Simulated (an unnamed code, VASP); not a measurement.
## Cross-check of Cu3N between VASP and the unnamed code

One calculation is typed for both programs; each brings its own data sets. How far apart do they land? The cell is taken from a series of runs on this material, whose earlier steps may have relaxed, scaled, displaced or heated it; both programs get it as it stands.

Main program and level: unnamed code; plane waves, with VASP 6.6.1 beside it; PBE with D3(BJ).

### 1. The structure

It takes space group Pm-3m (No. 221, cubic). The conventional cell has a = 3.782 Å, b = 3.782 Å, c = 3.782 Å, α = 90.00°, β = 90.00°, γ = 90.00°. Nearest to Cu lie 2 N at 1.89 Å. Nearest to N lie 6 Cu at 1.89 Å. Farther neighbours and most contacts between anions are not listed.

Structure file:

```cif
data_structure
_symmetry_space_group_name_H-M 'Pm-3m'
_symmetry_Int_Tables_number 221
_cell_length_a 3.7824
_cell_length_b 3.7824
_cell_length_c 3.7824
_cell_angle_alpha 90.000
_cell_angle_beta 90.000
_cell_angle_gamma 90.000
_cell_volume 54.11
loop_
_atom_site_label
_atom_site_type_symbol
_atom_site_symmetry_multiplicity
_atom_site_Wyckoff_symbol
_atom_site_fract_x
_atom_site_fract_y
_atom_site_fract_z
_atom_site_occupancy
Cu1 Cu 3 d 0.50000 0.00000 0.00000 1
N1 N 1 a 0.00000 0.00000 0.00000 1
```

### 2. The unnamed code: zone-centre phonons, PBE with D3(BJ)

The unnamed code runs on its PAW soft_1 files.

Second derivatives magnify differences that forces hide, and they need a tight electronic threshold.

File input.yaml:

```yaml
crystal:
  lattice:
    - [3.7824043065, 0.0, 0.0]
    - [0.0, 3.7824043065, 0.0]
    - [0.0, 0.0, 3.7824043065]
  atoms:
    - { symbol: Cu, position: [0.5, 0.0, 0.0] }
    - { symbol: Cu, position: [0.0, 0.5, 0.0] }
    - { symbol: Cu, position: [0.0, 0.0, 0.5] }
    - { symbol: "N", position: [0.0, 0.0, 0.0] }
kpoints:
  mp_grid: { grid: [12, 12, 12] }
hamiltonian:
  xc: pbe
  dispersion: d3bj
  pseudopotentials: { kind: paw, paw: { folder: soft_1 } }
scf:
  occupations: { method: methfessel_paxton, width: 0.2 }
output:
  eigenvalues: true
phonons:
  method: dfpt
```

Command:

```console
$ dft run input.yaml --threads 4 --pin off --max-ram 16384MiB --backend cpu --events-out ev --progress --plain --runs-dir out
```

Numbers of over 12 decimals in the logs are rounded to 6 here.

What it wrote:

```text
zone centre: on kpoints.mp_grid the ground state, and the responses unless they are solved on pairs of k-points, stand on 343 of the mesh's 1728 k-points, reduced under 8 symmetry operations, with k and −k counted as one. Each operation leaves every solved displacement unchanged or reverses it
Engine: dft, aarch64-unknown-linux-gnu
Pseudopotentials: kind: paw
Pseudopotential: Cu, paw, valence charge 19, recommended cutoff 420 eV (normal), soft_1/Cu.paw
Pseudopotential: N, paw, valence charge 5, recommended cutoff 420 eV (normal), soft_1/N.paw
Functional definition: PBE
  parameter kappa = 0.804
  parameter beta = 0.066725
  exchange = pbe_x(kappa = kappa, mu = beta*pi^2/3)
  correlation = pbe_c(beta = beta)
Crystal: 4 atoms, lattice volume = 54.113 Å³
Basis set: ecut = 420 eV, 1021 PW (Γ), exchange–correlation on 54×54×54 points (8 copies of the dense FFT grid, shifted against one another)
Bands: 38, of which v1, the nominal top of the filled ones, is band 31 counted from 1 (30 counted from 0)
Symmetry: 48 space group operations
k-points: 343 of 1728 (irreducible under 8 space group operations)
Non-local potential: Cu, projectors of the file, l = 0: 3, l = 1: 2, l = 2: 3, l = 3: 1
Non-local potential: N, projectors of the file, l = 0: 2, l = 1: 2, l = 2: 1
PAW form: soft (Blöchl's): semilocal exchange-correlation on the pseudo side does not see the compensation charge
PAW one-centre angular grid: Cu, 590 points (default); XC on 64 Gauss nodes
PAW one-centre angular grid: N, 110 points (default); XC on 64 Gauss nodes
Initial density: superposition of atomic densities (chi_scale 0.1, normalization cell, long waves kept (reshape's long-wave potential 0.01 eV rms))
Initial wavefunctions: pseudopotential atomic-orbital guess
Functional: x = pbe(κ = 0.804, μ = 0.219515), c = pbe(β = 0.066725)
SCF iter   1: F=—  HF=-20261.295348 eV  |F-HF|=—  |Δ(HF+E_count)|=         —  Δρ=1.70e-1  dr2=9.68e0  ethr=3.10e-3  ⟨swp⟩=4.6  Hψ=41343  notcnv=0
preconditioner: auto → Kerker (q_TF=auto, 2.791 Å⁻¹)  [metal: Δε(μ)=0.030 eV  Ē_g=9.201 eV  σ=0.200 eV  W_gap=0.12  n_scr=18 (ndim 8)  ℏωp=31.1 eV  f_vac=0.126  D(μ)=0.35/eV (n_scr^D=0)]
SCF iter   2: F=—  HF=-20260.648467 eV  |F-HF|=—  |Δ(HF+E_count)|=   6.47e-1  S|Δr|=    0.00e0  Δρ=7.47e-2  dr2=1.21e0  ethr=3.10e-3  ⟨swp⟩=2.2  Hψ=28315  notcnv=0  defer=556
preconditioner: auto → Resta (q_TF=auto, 2.791 Å⁻¹)  ε∞=10.3  [insulator: Δε(μ)=0.468 eV  Ē_g=10.188 eV  σ=0.200 eV  W_gap=0.72  n_scr=18 (ndim 8)  ℏωp=31.1 eV  f_vac=0.123  D(μ)=0.07/eV (n_scr^D=0)  ε∞_Penn≈10.3]
SCF iter   3: F=—  HF=-20259.862435 eV  |F-HF|=—  |Δ(HF+E_count)|=   7.86e-1  S|Δr|=    0.00e0  Δρ=4.18e-2  dr2=6.32e-1  ethr=1.96e-3  ⟨swp⟩=2.0  Hψ=27928  notcnv=0  defer=647
SCF iter   4: F=—  HF=-20259.742080 eV  |F-HF|=—  |Δ(HF+E_count)|=   1.20e-1  S|Δr|=    0.00e0  Δρ=1.16e-2  dr2=5.62e-2  ethr=1.02e-3  ⟨swp⟩=1.1  Hψ=15826  notcnv=0  defer=599
SCF iter   5: F=—  HF=-20259.738564 eV  |F-HF|=—  |Δ(HF+E_count)|=   3.52e-3  S|Δr|=    0.00e0  Δρ=4.32e-3  dr2=3.37e-3  ethr=9.07e-5  ⟨swp⟩=2.0  Hψ=17963  notcnv=0  defer=599
SCF iter   6: F=—  HF=-20259.742157 eV  |F-HF|=—  |Δ(HF+E_count)|=   3.59e-3  S|Δr|=    0.00e0  Δρ=7.65e-4  dr2=2.00e-4  ethr=5.44e-6  ⟨swp⟩=2.0  Hψ=19051  notcnv=0  defer=599
SCF iter   7: F=—  HF=-20259.742081 eV  |F-HF|=—  |Δ(HF+E_count)|=   7.61e-5  S|Δr|=    0.00e0  Δρ=2.20e-4  dr2=2.66e-5  ethr=3.23e-7  ⟨swp⟩=2.8  Hψ=22135  notcnv=0  defer=599
SCF iter   8: F=—  HF=-20259.742070 eV  |F-HF|=—  |Δ(HF+E_count)|=   1.09e-5  S|Δr|=    0.00e0  Δρ=4.24e-5  dr2=1.78e-6  ethr=4.30e-8  ⟨swp⟩=2.8  Hψ=22547  notcnv=0  defer=599
SCF iter   9: F=—  HF=-20259.742070 eV  |F-HF|=—  |Δ(HF+E_count)|=   1.79e-8  S|Δr|=    0.00e0  Δρ=2.05e-5  dr2=3.34e-7  ethr=2.87e-9  ⟨swp⟩=2.0  Hψ=14582  notcnv=0  defer=599
SCF iter  10: F=—  HF=-20259.742070 eV  |F-HF|=—  |Δ(HF+E_count)|=   1.37e-7  S|Δr|=    0.00e0  Δρ=4.40e-6  dr2=1.45e-8  ethr=5.38e-10  ⟨swp⟩=2.0  Hψ=15084  notcnv=0  defer=599
SCF iter  11: F=—  HF=-20259.742070 eV  |F-HF|=—  |Δ(HF+E_count)|=   2.23e-8  S|Δr|=    0.00e0  Δρ=9.32e-7  dr2=3.81e-10  ethr=2.34e-11  ⟨swp⟩=2.0  Hψ=17916  notcnv=0  defer=599
SCF iter  12: F=—  HF=-20259.742070 eV  |F-HF|=—  |Δ(HF+E_count)|=   1.06e-9  S|Δr|=    0.00e0  Δρ=5.03e-7  dr2=1.09e-10  ethr=1.00e-12  ⟨swp⟩=2.0  Hψ=18344  notcnv=0  defer=599
SCF iter  13: F=—  HF=-20259.742070 eV  |F-HF|=—  |Δ(HF+E_count)|=  5.09e-11  S|Δr|=    0.00e0  Δρ=1.72e-7  dr2=1.10e-11  ethr=1.00e-12  ⟨swp⟩=2.0  Hψ=12928  notcnv=0  defer=599
SCF iter  14: F=-20259.742070 eV  HF=-20259.742070 eV  |F-HF|=7.28e-12  |Δ(HF+E_count)|=  1.82e-11  S|Δr|=    0.00e0  Δρ=3.10e-8  dr2=3.77e-13  ethr=1.00e-12  ⟨swp⟩=9.9  Hψ=53563  notcnv=0
SCF 1 converged in 14 iterations: F = -20259.742070 eV  dr2 = 3.77e-13
  greatest PAW one-centre occupation: 1.000 electrons in one spin orbital (limit 2), on the Cu atom at site 0 (counted from 0), in its partial waves of l = 0
DFPT response loops at Γ: preconditioner auto → Kerker (q_TF=auto, 2.791 Å⁻¹) (partly filled bands, converged f_vac=0.117); β = 1.00, the filter's whole step (`scf.mixing.beta` (0.50) is not read by the response loops under this deck's `scf.mixing.preconditioner`; to damp them name `kerker` or `kerker_dos`, under which they read `scf.mixing.beta`, and type it under 1.00, their step now; both keys bind the ground state too); Broyden in place of MSR1
SCF converged after 14 iterations
Stability not checked: this state was not tested for a lower state beside it, because cold or Methfessel-Paxton smearing, or corrected tetrahedra, fill the levels in a way that the test cannot read (fill_not_monotonic; see scf.lower_state_search)
Free energy (F): -20259.742070 eV
Harris-Foulkes:  -20259.742070 eV  (|F-HF|=7.28e-12)
Internal energy: -20259.743332 eV  (E = F + TS)
E sigma→0 (E₀):  -20259.742386 eV
Entropy (-TS):   0.001261 eV (0.315 meV/atom)
Fermi energy:    11.382165 eV
Step filling:    the computed levels leave a gap of 0.1073 eV = 0.5 smearing widths at the electron count; against every level under it full and every level over it empty, smearing changes F+E_penalty+E_count by +0.458 meV and its σ→0 estimate by +0.143 meV
--- Per-component energies (eV) ---
  E_band       = -1386.295648
  E_kinetic    = 911.161657
  E_local      = -16684.943548  (includes V_loc(G=0)·N_el)
  E_nonlocal   = 2714.625377
  E_hartree    = 7131.941799
  E_xc         = -263.435588
  E_vxc        = -338.614634  (∫ρ·V_xc dr)
  E_paw        = -5577.771330  (= ΣΔE_a)
  E_vpaw       = -2252.411493  (= ΣTr[D̂ρ^β])
  E_aug_tail   = 0.003337  (compensation charges beyond the density's cutoff)
  E_ewald      = -8489.912005
  E_disp       = -1.413030  (pairwise vdW)
  E_smearing   = 0.001261  (= −TS)
  E_closure    = -0.000000  (closes the sum)
  Σ components = -20259.742070   (vs F -20259.742070, Δ=0.00e0)
--- Band table (eV; the first three rows and the last of 343) ---
  k-point 0: bands = [... 27 lower, 9.4683, 9.4683, 9.4683, 9.5248, 12.4063, 16.6940, 16.6940, 17.9482, ... 3 higher]
  k-point 1: bands = [... 27 lower, 9.4684, 9.4880, 9.4880, 9.5067, 12.4886, 16.2725, 16.7360, 17.9830, ... 3 higher]
  k-point 2: bands = [... 27 lower, 9.4535, 9.4684, 9.5475, 9.5475, 12.6931, 15.6175, 16.8646, 18.0813, ... 3 higher]
  k-point 342: bands = [... 27 lower, 9.4317, 11.3412, 11.3412, 11.3412, 12.0421, 12.0421, 12.0421, 17.4835, ... 3 higher]
--- Phonons (Γ-DFPT): 3 representative perturbations + reference, on 343 of 1728 k-points (Σ response iterations 12) ---
  k mesh reduced under 8 symmetry operations, with k and −k counted as one. Each operation leaves every solved displacement unchanged or reverses it
  ASR residual: 1.141e-5 → 0.000e0 eV/Å²; symmetrization residual: 2.919e-6 eV/Å²
  pairwise dispersion correction: d3bj (s6 = 1.0, s8 = 0.7875, a1 = 0.4289, a2_bohr = 4.4407), with the weights of each atom's references fixed at the reference crystal's, and the forces and stress that the weights' published response gives there kept as a pressure on the atom's counted neighbours (hamiltonian.dispersion)
  ASR residual per site (eV/Å²): 1.14e-5 1.14e-5 1.14e-5 7.17e-6
  Γ frequencies (cm⁻¹): 0.00 0.00 0.00 86.76 86.76 86.76 148.78 148.78 148.78 667.19 667.19 667.19
  non-analytic LO–TO correction: not included (Born effective charges unavailable; polar crystals: no LO–TO splitting at Γ)
```

It took 96 s on 4 threads of Arm Neoverse V1, shared host; peak memory 2.1 GiB.

[end of part 1 of 2]

[Lines on the potential files, build, host, timing and source positions are cut from VASP's logs without a mark.]

[Logs are printed without paths, hosts, clocks, repeated set-up lines and the standing remarks that a program may print on its own settings, such as how far it seeks lower states.]

[Hosts, paths, dates, database ids (printed as entryN), source tags and the programs' standing remarks are cut or masked in the printed files.]

[VASP runs that did not converge can be left out without a line of their own.]
